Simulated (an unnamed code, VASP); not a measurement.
# Ag3Pd13 (Ag0.2Pd0.8, face-centered cubic solid solution): VASP beside the unnamed code, part 2 of 2

Wanted: the spread between two codes on one cell, functional and k mesh. The cell is invented: As first built, before any earlier steps moved the atoms or strained the cell (in the runner's words): 2x2x2 conventional cells of the Pd type (32 atoms: 26 Pd, 6 Ag); Pd/Ag share their sites, the best of 600 random draws by like-pair counts in two shells; start lattice by linear mixing of the end members' cells; atoms moved at random by 0.02 A. It may not be a known or stable phase. Of the first pair: The structure shown is the start of the unnamed-code relaxation below; VASP solves that cell, so the two are compared at the walk's first step.

VASP 6.6.1 and the unnamed code.

So far. Step 4 (Side by side): The largest component of a force difference here is 5 meV/Å. Step 5 (unnamed code: relaxation, PBE with D3(BJ)): This is the run of step 2 again, met here at its other cell.

### 6. VASP: single point, PBE with D3(BJ), relaxed cell, pair 2

Level of this step: PBE with D3(BJ); plane waves and PAW (Pd, Ag); invented cell (VASP).

The same cell, functional, mesh and smearing now go to VASP, with its own data sets.

Input file INCAR:

```
SYSTEM = Ag3Pd13
PREC = Accurate
ENCUT = 500
EDIFF = 1E-06
NELM = 120
ISMEAR = 1
SIGMA = 0.15
LREAL = Auto
ALGO = Normal
GGA = PE
IVDW = 12
NBANDS = 192
LASPH = .TRUE.
LORBIT = 11
LWAVE = .FALSE.
LCHARG = .FALSE.
ISIF = 2
GGA_COMPAT = .FALSE.
KPAR = 4
```

Input file POSCAR:

```
Ag3Pd13
1.0
    7.8741600000     -0.0019820000      0.0016370000
   -0.0019810000      7.8215870000     -0.0034200000
    0.0016340000     -0.0034190000      7.8293070000
Pd Ag
26 6
Direct
    0.9993200000      0.9968000000      0.9992600000
    0.2496500000      0.9957800000      0.2514400000
    0.9979500000      0.9977500000      0.5020000000
    0.9984700000      0.2494800000      0.7505000000
    0.2492200000      0.9986700000      0.7493200000
    0.9974900000      0.5018900000      0.9978300000
    0.9971400000      0.7501000000      0.2492600000
    0.2495800000      0.7490400000      0.9996600000
    0.9950700000      0.5016500000      0.5037700000
    0.9990100000      0.7496000000      0.7516300000
    0.2501800000      0.5001400000      0.7516800000
    0.5047300000      0.2499700000      0.2524400000
    0.7506600000      0.9984400000      0.2515600000
    0.7506300000      0.2499200000      0.9996900000
    0.5021200000      0.9994300000      0.5003200000
    0.5013400000      0.2506800000      0.7486600000
    0.7509100000      0.0000700000      0.7495100000
    0.7506200000      0.2490800000      0.5011400000
    0.5027100000      0.5000700000      0.9996100000
    0.5032100000      0.7486500000      0.2507200000
    0.7496800000      0.5006700000      0.2500700000
    0.7500900000      0.7496300000      0.9999500000
    0.5041700000      0.4992700000      0.5014200000
    0.5014200000      0.7480500000      0.7504500000
    0.7497500000      0.4989100000      0.7512500000
    0.7498300000      0.7498700000      0.5008700000
    0.9983400000      0.2491600000      0.2503900000
    0.2502500000      0.2492800000      0.0002300000
    0.2499200000      0.2496300000      0.5008600000
    0.2503400000      0.5009800000      0.2500500000
    0.2502200000      0.7486200000      0.5011400000
    0.5004500000      0.9992500000      0.0005100000
```

Input file KPOINTS:

```
Automatic mesh
0
Gamma
3 3 3
0 0 0
```

PAW data sets: Pd and Ag (PBE family, release 64).

Command:

```console
$ mpirun -np 4 vasp_std
```

The program printed:

```text
[... set-up lines as in an earlier step ...]
 entering main loop
       N       E                     dE             d eps       ncg     rms          rms(c)
DAV:   1     0.239148327562E+04    0.23915E+04   -0.16222E+05  5376   0.164E+03
DAV:   2    -0.541788964290E+02   -0.24457E+04   -0.23423E+04  5600   0.390E+02
DAV:   3    -0.158965024390E+03   -0.10479E+03   -0.95589E+02  5760   0.796E+01
DAV:   4    -0.160984874337E+03   -0.20198E+01   -0.20079E+01  5616   0.108E+01
[...]
DAV:  21    -0.152049950720E+03    0.29898E-05   -0.10672E-05  4504   0.152E-02    0.975E-03
DAV:  22    -0.152049949636E+03    0.10840E-05   -0.29506E-06  3040   0.890E-03    0.376E-03
DAV:  23    -0.152049949801E+03   -0.16559E-06   -0.81419E-07  2816   0.457E-03
   1 F= -.17304495E+03 E0= -.17302427E+03  d E =-.620241E-01
```

From OUTCAR (step 6):

```text
 Edisp (eV)  -20.99500

  Total      -0.81985    -0.79270    -0.77627     0.00914     0.02555    -0.01180
  in kB      -2.72410    -2.63389    -2.57931     0.03037     0.08491    -0.03921
  external pressure =       -2.65 kB  Pullay stress =        0.00 kB

 POSITION                                       TOTAL-FORCE (eV/Angst)
 -----------------------------------------------------------------------------------
      7.86846      7.79116      7.82174        -0.001534     -0.006983      0.000003
      1.96422      7.78723      1.96560        -0.001195     -0.004550     -0.001480
      7.85686      7.80029      3.92853        -0.003182     -0.001972     -0.000547
      7.86284      1.94678      5.87668        -0.001688      0.003751     -0.002258
      1.96164      7.80813      5.86365        -0.003640      0.001224      0.002284
      7.85503      3.92019      7.81223        -0.003894      0.000842     -0.002820
      7.85056      5.86414      1.95060        -0.002734      0.000750     -0.001301
      1.96538      5.85477      7.82449        -0.003525      0.007713      0.000257
      7.83517      3.92000      3.94408        -0.009120      0.002842      0.006169
      7.86611      5.85851      5.88381        -0.003702      0.001409     -0.001416
      1.97019      3.90882      5.88383         0.001866      0.001785     -0.000510
      3.97424      1.95330      1.97640         0.009220     -0.001026      0.002538
      5.90925      7.80704      1.96735         0.000643     -0.001031      0.000911
      5.91172      1.94987      7.82725         0.003364      0.001382      0.002859
[...]
-----------------------------------------------------------------------------------
    total drift:                               -0.008447      0.029538     -0.031354

  FREE ENERGIE OF THE ION-ELECTRON SYSTEM (eV)
  ---------------------------------------------------
  free  energy   TOTEN  =      -173.0449458974 eV

  energy  without entropy=     -172.9829218202  energy(sigma->0) =     -173.02427120

[... 1 part as in an earlier step ...]

[... 2 further parts left out ...]
[key lines of the parts left out:]
E-fermi :   9.3702
```

The run ends at a pressure of -0.26 GPa, with forces up to 0.011 eV/Å.

### 7. Comparison

What differs besides the data sets and the points named for the pairs above, as far as they apply: the data sets hold 582 valence electrons in the unnamed code (on its default PAW (the set named soft_2) files) and 326 in VASP; the cutoff is 420 eV in the unnamed code and 500 eV in VASP (PREC = Accurate, projectors in real space); the unnamed code's pressure holds a Pulay correction, VASP's none. Total energies have different zeros and are not compared.

The two programs side by side:

```tsv
quantity	unnamed code	VASP	difference
pressure (GPa)	0.00	-0.26	+0.27
```

The largest component of a force difference here is 7 meV/Å.

### 8. Outcome

```yaml
r_m_s_force_difference_single_point_pbe_with_d3_bj_start_cell_pair_1: 1.9 meV/Å
difference_in_pressure_single_point_pbe_with_d3_bj_relaxed_cell_pair_2: 0.27 GPa
```

The difference in pressure is 0.27 GPa (single point, PBE with D3(BJ), relaxed cell, pair 2), within the 1 GPa picked in this series as the mark of a large difference. The data sets hold unlike numbers of valence electrons (582 in the unnamed code and 326 in VASP), so part of the differences may come from the potentials. Such differences can come from data sets, numerical settings and the points named under the comparisons, not from the functional's error against experiment.

[Lines on the potential files, build, host, timing and source positions are cut from VASP's logs without a mark.]

[Logs are printed without paths, hosts, clocks, repeated set-up lines and the standing remarks that a program may print on its own settings, such as how far it seeks lower states.]

[Hosts, paths, dates, database ids (printed as entryN), source tags and the programs' standing remarks are cut or masked in the printed files.]

[VASP runs that did not converge can be left out without a line of their own.]
